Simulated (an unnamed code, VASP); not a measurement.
# AlH3 (Pnnm (measured, COD) AlH3, size series): VASP beside the unnamed code

Aim: how closely do two programs agree when they are given the same cell, functional and k mesh? Of the first pair: The structure shown is the start of the unnamed-code relaxation below; VASP solves that cell, so the two are compared at the walk's first step.

Calculated with the unnamed code; plane waves, with VASP 6.6.1 beside it; PBEsol.

## 1. The starting structure

The cell holds 192 atoms: 48 Al and 144 H. Cell: a = 10.590 Å, b = 14.415 Å, c = 11.326 Å, α = 90.0°, β = 90.0°, γ = 90.0°. It derives from AlH3 (Pnnm (measured, COD)), repeated 2×2×2. As first built, before any earlier steps moved the atoms or strained the cell (in the runner's words): Pnnm (measured, COD) AlH3 (cell 5.381, 7.356, 5.775, 90, 90, 90), 2 x 2 x 2 conventional cells; ideal positions.

## 2. The unnamed code: relaxation, PBEsol

The unnamed code runs on its default PAW (the set named soft_2) files.

The two programs are compared at the cell with which this relaxation starts, whose forces are those of its first step.

File input.yaml:

```yaml
crystal:
  lattice:
    - [10.59008, 0.0, 0.0]
    - [0.0, 14.41477, 0.0]
    - [0.0, 0.0, 11.32645]
  atoms:
    - { symbol: Al, position: [0.0, 0.0, 0.25] }
    - { symbol: Al, position: [0.25, 0.25, 0.0] }
    - { symbol: Al, position: [0.39468, 0.04307, 0.0] }
    - { symbol: Al, position: [0.10532, 0.45693, 0.0] }
    - { symbol: Al, position: [0.35532, 0.29307, 0.25] }
    - { symbol: Al, position: [0.14468, 0.20693, 0.25] }
    - { symbol: H, position: [0.0, 0.25, 0.25] }
    - { symbol: H, position: [0.25, 0.0, 0.0] }
    - { symbol: H, position: [0.39858, 0.04383, 0.14955] }
    - { symbol: H, position: [0.10142, 0.45617, 0.14955] }
    - { symbol: H, position: [0.35142, 0.29383, 0.10045] }
    - { symbol: H, position: [0.14858, 0.20617, 0.10045] }
    - { symbol: H, position: [0.10142, 0.45617, 0.35045] }
    - { symbol: H, position: [0.39858, 0.04383, 0.35045] }
    - { symbol: H, position: [0.14858, 0.20617, 0.39955] }
    - { symbol: H, position: [0.35142, 0.29383, 0.39955] }
    - { symbol: H, position: [0.05064, 0.07006, 0.0] }
    - { symbol: H, position: [0.44936, 0.42994, 0.0] }
    - { symbol: H, position: [0.19936, 0.32006, 0.25] }
    - { symbol: H, position: [0.30064, 0.17994, 0.25] }
    - { symbol: H, position: [0.33977, 0.1517, 0.0] }
    - { symbol: H, position: [0.16023, 0.3483, 0.0] }
    - { symbol: H, position: [0.41023, 0.4017, 0.25] }
    - { symbol: H, position: [0.08977, 0.0983, 0.25] }
    - { symbol: Al, position: [0.0, 0.0, 0.75] }
    - { symbol: Al, position: [0.25, 0.25, 0.5] }
    - { symbol: Al, position: [0.39468, 0.04307, 0.5] }
    - { symbol: Al, position: [0.10532, 0.45693, 0.5] }
    - { symbol: Al, position: [0.35532, 0.29307, 0.75] }
    - { symbol: Al, position: [0.14468, 0.20693, 0.75] }
[... 156 atom lines left out ...]
    - { symbol: H, position: [0.69936, 0.82006, 0.75] }
    - { symbol: H, position: [0.80064, 0.67994, 0.75] }
    - { symbol: H, position: [0.83977, 0.6517, 0.5] }
    - { symbol: H, position: [0.66023, 0.8483, 0.5] }
    - { symbol: H, position: [0.91023, 0.9017, 0.75] }
    - { symbol: H, position: [0.58977, 0.5983, 0.75] }
kpoints:
  mp_grid: { grid: [1, 1, 1] }
hamiltonian:
  xc: pbesol
scf:
  occupations: { method: fermi_dirac, width: 0.025 }
output:
  forces: true
  eigenvalues: true
  stress: true
relax:
  f_tol: 0.05
  max_steps: 70
```

Launch:

```console
> dft run input.yaml --threads 4 --pin off --max-ram 8192MiB --backend cpu --events-out ev --progress --plain --runs-dir out
```

Numbers of over 12 decimals in the logs are rounded to 6 here.

Log:

```text
Warning: output.stress: scf.convergence.dr2_threshold = 1e-7 eV (the SCF's general default) is looser than the 1.08e-8 eV advised for a printed stress (1e-10 eV for each atom of the cell: 192, of which 108 are counted). What an SCF threshold leaves in a stress goes as its square root, and in the free energy as the threshold itself, and one threshold admits the most on a small cell: [figures from the program's tests c [...]
Engine: dft, x86_64-unknown-linux-gnu
Pseudopotentials: kind: paw
Pseudopotential: Al, paw, valence charge 3, recommended cutoff 420 eV (normal), Al.paw
Pseudopotential: H, paw, valence charge 1, recommended cutoff 420 eV (normal), H.paw
Functional definition: PBEsol
  exchange = pbesol_x
  correlation = pbesol_c
Crystal: 192 atoms, lattice volume = 1729.023 Å³
Basis set: ecut = 420 eV, 33823 PW (Γ), exchange–correlation on 144×200×160 points (8 copies of the dense FFT grid, shifted against one another)
Bands: 336, of which v1, the nominal top of the filled ones, is band 144 counted from 1 (143 counted from 0)
Symmetry: 64 space group operations
Space group: Pnnm (ITA 58), of the structure as read, at distance tolerance 1.2e-4 Å
k-points: 1
Non-local potential: Al, projectors of the file, l = 0: 2, l = 1: 2, l = 2: 1
Non-local potential: H, projectors of the file, l = 0: 2, l = 1: 1
PAW form: soft (Blöchl's): semilocal exchange-correlation on the pseudo side does not see the compensation charge
PAW frozen core: Al, regenerated for the run's functional, and the local potential with it (the file was generated under x = pbe(κ = 0.804, μ = 0.219515), c = pbe(β = 0.066725))
PAW one-centre angular grid: Al, 110 points (default); XC on 64 Gauss nodes
PAW one-centre angular grid: H, 110 points (default); XC on 64 Gauss nodes
Initial density: superposition of atomic densities (neutral atoms: chi_scale 0, normalization atom), corrected by the library's trained network
Initial wavefunctions: pseudopotential atomic-orbital guess
Functional: x = pbesol(κ = 0.804, μ = 0.123457), c = pbesol(β = 0.046)
SCF iter   1: F=—  HF=-27426.692887 eV  |F-HF|=—  |Δ(HF+E_count)|=         —  Δρ=8.05e-3  dr2=8.47e-1  ethr=1.77e-3  ⟨swp⟩=6.0  Hψ=1685  notcnv=0  defer=74
preconditioner: auto → Resta (q_TF=auto, 2.024 Å⁻¹)  ε∞=2.8  [insulator: Δε(μ)=3.437 eV  Ē_g=11.281 eV  σ=0.025 eV  W_gap=1.00  n_scr=236 (ndim 8)  ℏωp=15.2 eV  f_vac=0.003  D(μ)=0.00/eV (n_scr^D=0)  ε∞_Penn≈2.8]
SCF iter   2: F=—  HF=-27426.460597 eV  |F-HF|=—  |Δ(HF+E_count)|=   2.32e-1  Δρ=3.56e-3  dr2=1.69e-1  ethr=2.94e-4  ⟨swp⟩=2.0  Hψ=389  notcnv=0  defer=143
SCF iter   3: F=—  HF=-27426.411234 eV  |F-HF|=—  |Δ(HF+E_count)|=   4.94e-2  Δρ=2.75e-4  dr2=1.21e-3  ethr=5.86e-5  ⟨swp⟩=2.0  Hψ=301  notcnv=0  defer=182
SCF iter   4: F=—  HF=-27426.411196 eV  |F-HF|=—  |Δ(HF+E_count)|=   3.78e-5  Δρ=5.58e-5  dr2=5.68e-5  ethr=4.20e-7  ⟨swp⟩=2.0  Hψ=289  notcnv=0  defer=182
iter 5 did not close the SCF: its close was put off for the readings that it lacked (scf_convergence_deferred on its scf_iter line)
SCF iter   5: F=-27426.411247 eV  HF=-27426.411241 eV  |F-HF|=5.61e-6  |Δ(HF+E_count)|=   4.46e-5  Δρ=1.20e-5  dr2=3.63e-6  ethr=1.97e-8  ⟨swp⟩=2.0  Hψ=291  notcnv=0  defer=182
SCF iter   6: F=-27426.411247 eV  HF=-27426.411247 eV  |F-HF|=1.25e-7  |Δ(HF+E_count)|=   6.43e-6  Δρ=2.28e-6  dr2=1.33e-7  ethr=1.26e-9  ⟨swp⟩=15.0  Hψ=3132  notcnv=0
SCF 1 converged in 6 iterations: F = -27426.411247 eV  dr2 = 1.33e-7
  greatest PAW one-centre occupation: 0.406 electrons in one spin orbital (limit 2), on the Al atom at site 173 (counted from 0), in its partial waves of l = 0
relax step   1: F+E_penalty+E_count = -27426.41124746 eV  Δ(F+E_penalty+E_count) = +0.000e0 eV  max|allowed force component| = 2.387e-1 eV/Å  Δτ_max = 0.0000 Å  (6 SCF iters, dr2 threshold 6.25e-5 eV, accepted)
Initial density: handed on by an earlier stage of this run
Initial wavefunctions: those handed on with the density
iter 1 solved again at ethr=1.09e-4 eV; its pass at ethr=3.10e-3 eV (dr2=3.13e-1 eV) is discarded
[...]
- { symbol: H, position: [0.406463, 0.903985, 0.25] }
    - { symbol: H, position: [0.093537, 0.596015, 0.25] }
    - { symbol: Al, position: [-2.3717809808091655e-19, 0.5, 0.75] }
    - { symbol: Al, position: [0.25, 0.75, 0.5] }
    - { symbol: Al, position: [0.394661, 0.544096, 0.5] }
    - { symbol: Al, position: [0.105339, 0.955904, 0.5] }
    - { symbol: Al, position: [0.355339, 0.794096, 0.75] }
    - { symbol: Al, position: [0.144661, 0.705904, 0.75] }
    - { symbol: H, position: [-2.3717809808091646e-19, 0.75, 0.75] }
    - { symbol: H, position: [0.25, 0.5, 0.5] }
    - { symbol: H, position: [0.395714, 0.546448, 0.651143] }
    - { symbol: H, position: [0.104286, 0.953552, 0.651143] }
    - { symbol: H, position: [0.354286, 0.796448, 0.598857] }
    - { symbol: H, position: [0.145714, 0.703552, 0.598857] }
    - { symbol: H, position: [0.104286, 0.953552, 0.848857] }
    - { symbol: H, position: [0.395714, 0.546448, 0.848857] }
    - { symbol: H, position: [0.145714, 0.703552, 0.901143] }
    - { symbol: H, position: [0.354286, 0.796448, 0.901143] }
    - { symbol: H, position: [0.052797, 0.571531, 0.5] }
    - { symbol: H, position: [0.447203, 0.928469, 0.5] }
    - { symbol: H, position: [0.197203, 0.821531, 0.75] }
    - { symbol: H, position: [0.302797, 0.678469, 0.75] }
    - { symbol: H, position: [0.343537, 0.653985, 0.5] }
    - { symbol: H, position: [0.156463, 0.846015, 0.5] }
    - { symbol: H, position: [0.406463, 0.903985, 0.75] }
    - { symbol: H, position: [0.093537, 0.596015, 0.75] }
    - { symbol: Al, position: [0.5, 0, 0.25] }
    - { symbol: Al, position: [0.75, 0.25, 0] }
    - { symbol: Al, position: [0.894661, 0.044096, 0] }
    - { symbol: Al, position: [0.605339, 0.455904, 0] }
    - { symbol: Al, position: [0.855339, 0.294096, 0.25] }
    - { symbol: Al, position: [0.644661, 0.205904, 0.25] }
    - { symbol: H, position: [0.5, 0.25, 0.25] }
    - { symbol: H, position: [0.75, 0, 0] }
    - { symbol: H, position: [0.895714, 0.046448, 0.151143] }
    - { symbol: H, position: [0.604286, 0.453552, 0.151143] }
[...]
- { symbol: Al, position: [0.5, 0, 0.75] }
    - { symbol: Al, position: [0.75, 0.25, 0.5] }
    - { symbol: Al, position: [0.894661, 0.044096, 0.5] }
    - { symbol: Al, position: [0.605339, 0.455904, 0.5] }
    - { symbol: Al, position: [0.855339, 0.294096, 0.75] }
    - { symbol: Al, position: [0.644661, 0.205904, 0.75] }
[...]
- { symbol: Al, position: [0.5, 0.5, 0.25] }
    - { symbol: Al, position: [0.75, 0.75, 0] }
    - { symbol: Al, position: [0.894661, 0.544096, 0] }
    - { symbol: Al, position: [0.605339, 0.955904, 0] }
    - { symbol: Al, position: [0.855339, 0.794096, 0.25] }
    - { symbol: Al, position: [0.644661, 0.705904, 0.25] }
[...]
- { symbol: Al, position: [0.5, 0.5, 0.75] }
    - { symbol: Al, position: [0.75, 0.75, 0.5] }
    - { symbol: Al, position: [0.894661, 0.544096, 0.5] }
    - { symbol: Al, position: [0.605339, 0.955904, 0.5] }
    - { symbol: Al, position: [0.855339, 0.794096, 0.75] }
    - { symbol: Al, position: [0.644661, 0.705904, 0.75] }
[...]
- { symbol: H, position: [0.552797, 0.571531, 0.5] }
    - { symbol: H, position: [0.947203, 0.928469, 0.5] }
    - { symbol: H, position: [0.697203, 0.821531, 0.75] }
    - { symbol: H, position: [0.802797, 0.678469, 0.75] }
    - { symbol: H, position: [0.843537, 0.653985, 0.5] }
    - { symbol: H, position: [0.656463, 0.846015, 0.5] }
    - { symbol: H, position: [0.906463, 0.903985, 0.75] }
    - { symbol: H, position: [0.593537, 0.596015, 0.75] }
```

Wall time 15 s (4 threads of AMD EPYC 9R45 (Zen 5), shared host); peak memory 1.9 GiB.

## 3. VASP: single point, PBEsol, start cell, pair 1

The same cell, functional, mesh and smearing now go to VASP, with its own data sets.

Lines of VASP's logs that name or quote its potential files are left out.

File INCAR:

```
SYSTEM = AlH3
PREC = Accurate
ENCUT = 400
EDIFF = 1E-06
NELM = 120
ISMEAR = -1
SIGMA = 0.025
LREAL = Auto
ALGO = Normal
GGA = PS
NBANDS = 278
LORBIT = 11
LWAVE = .FALSE.
LCHARG = .FALSE.
ISIF = 2
LASPH = .TRUE.
GGA_COMPAT = .FALSE.
EFERMI = MIDGAP
SYMPREC = 1E-04
```

File POSCAR:

```
AlH3
1.0
   10.5900800000      0.0000000000      0.0000000000
    0.0000000000     14.4147700000      0.0000000000
    0.0000000000      0.0000000000     11.3264500000
Al H
48 144
Direct
    0.0000000000      0.0000000000      0.2499988964
    0.2499981114      0.2500005203      0.0000000000
    0.3946806823      0.0430669376      0.0000000000
    0.1053155406      0.4569271657      0.0000000000
    0.3553230948      0.2930674579      0.2499988964
    0.1446825709      0.2069266454      0.2499988964
    0.0000000000      0.0000000000      0.7499966892
    0.2499981114      0.2500005203      0.4999977928
    0.3946806823      0.0430669376      0.4999977928
    0.1053155406      0.4569271657      0.4999977928
    0.3553230948      0.2930674579      0.7499966892
    0.1446825709      0.2069266454      0.7499966892
    0.0000000000      0.5000010406      0.2499988964
    0.2499981114      0.7500015609      0.0000000000
    0.3946806823      0.5430679782      0.0000000000
    0.1053155406      0.9569282063      0.0000000000
    0.3553230948      0.7930684985      0.2499988964
    0.1446825709      0.7069276860      0.2499988964
    0.0000000000      0.5000010406      0.7499966892
    0.2499981114      0.7500015609      0.4999977928
    0.3946806823      0.5430679782      0.4999977928
    0.1053155406      0.9569282063      0.4999977928
    0.3553230948      0.7930684985      0.7499966892
    0.1446825709      0.7069276860      0.7499966892
    0.4999962229      0.0000000000      0.2499988964
    0.7500037771      0.2500005203      0.0000000000
    0.8946769052      0.0430669376      0.0000000000
    0.6053212063      0.4569271657      0.0000000000
    0.8553193177      0.2930674579      0.2499988964
    0.6446787937      0.2069266454      0.2499988964
[... 156 atom lines left out ...]
    0.6993620445      0.8200616451      0.7499966892
    0.8006360670      0.6799414767      0.7499966892
    0.8397670273      0.6516996109      0.4999977928
    0.6602310842      0.8482965736      0.4999977928
    0.9102291956      0.9017001312      0.7499966892
    0.5897689158      0.5983029906      0.7499966892
```

File KPOINTS:

```
Automatic mesh
0
Gamma
1 1 1
0 0 0
```

Potentials, in the order of the species: Al and H (PBE family, release 64).

Launch:

```console
> export OMP_NUM_THREADS=4
> mpirun -np 1 vasp_gam
```

Log:

```text
[banner, memory and clock lines left out]
running    1 mpi-ranks, on    1 nodes
[...]
Offloading initialized ...    1 GPUs detected
[...]
|                                                                             |
|               ----> ADVICE to this user running VASP <----                  |
|                                                                             |
|     You enforced a specific xc type in the INCAR file but a different       |
|     [... a line on the potential file left out ...]
|     I HOPE YOU KNOW WHAT YOU ARE DOING!                                     |
|                                                                             |

 LDA part: xc-table for (Slater+PW92), standard interpolation
 POSCAR, INCAR and KPOINTS ok, starting setup
[...]
WARNING: random wavefunctions but no delay for mixing, default for NELMDL
 entering main loop
       N       E                     dE             d eps       ncg     rms          rms(c)
DAV:   1     0.885667001895E+03    0.88567E+03   -0.99567E+04   556   0.728E+02
DAV:   2    -0.503342541941E+03   -0.13890E+04   -0.11960E+04   840   0.155E+02
DAV:   3    -0.697168768335E+03   -0.19383E+03   -0.18946E+03   672   0.520E+01
DAV:   4    -0.702323005122E+03   -0.51542E+01   -0.51452E+01   688   0.918E+00
[...]
DAV:  13    -0.665520367570E+03    0.78427E-06   -0.51298E-05   680   0.116E-02    0.696E-03
DAV:  14    -0.665520374256E+03   -0.66854E-05   -0.12070E-05   624   0.485E-03    0.332E-03
DAV:  15    -0.665520375013E+03   -0.75708E-06   -0.15897E-06   560   0.207E-03
   1 F= -.66552038E+03 E0= -.66552038E+03  d E =0.000000E+00
```

(Part 1 of 2 ends here.)

[Lines on the potential files, build, host, timing and source positions are cut from VASP's logs without a mark.]

[Logs are printed without paths, hosts, clocks, repeated set-up lines and the standing remarks that a program may print on its own settings, such as how far it seeks lower states.]

[Hosts, paths, dates, database ids (printed as entryN), source tags and the programs' standing remarks are cut or masked in the printed files.]

[VASP runs that did not converge can be left out without a line of their own.]
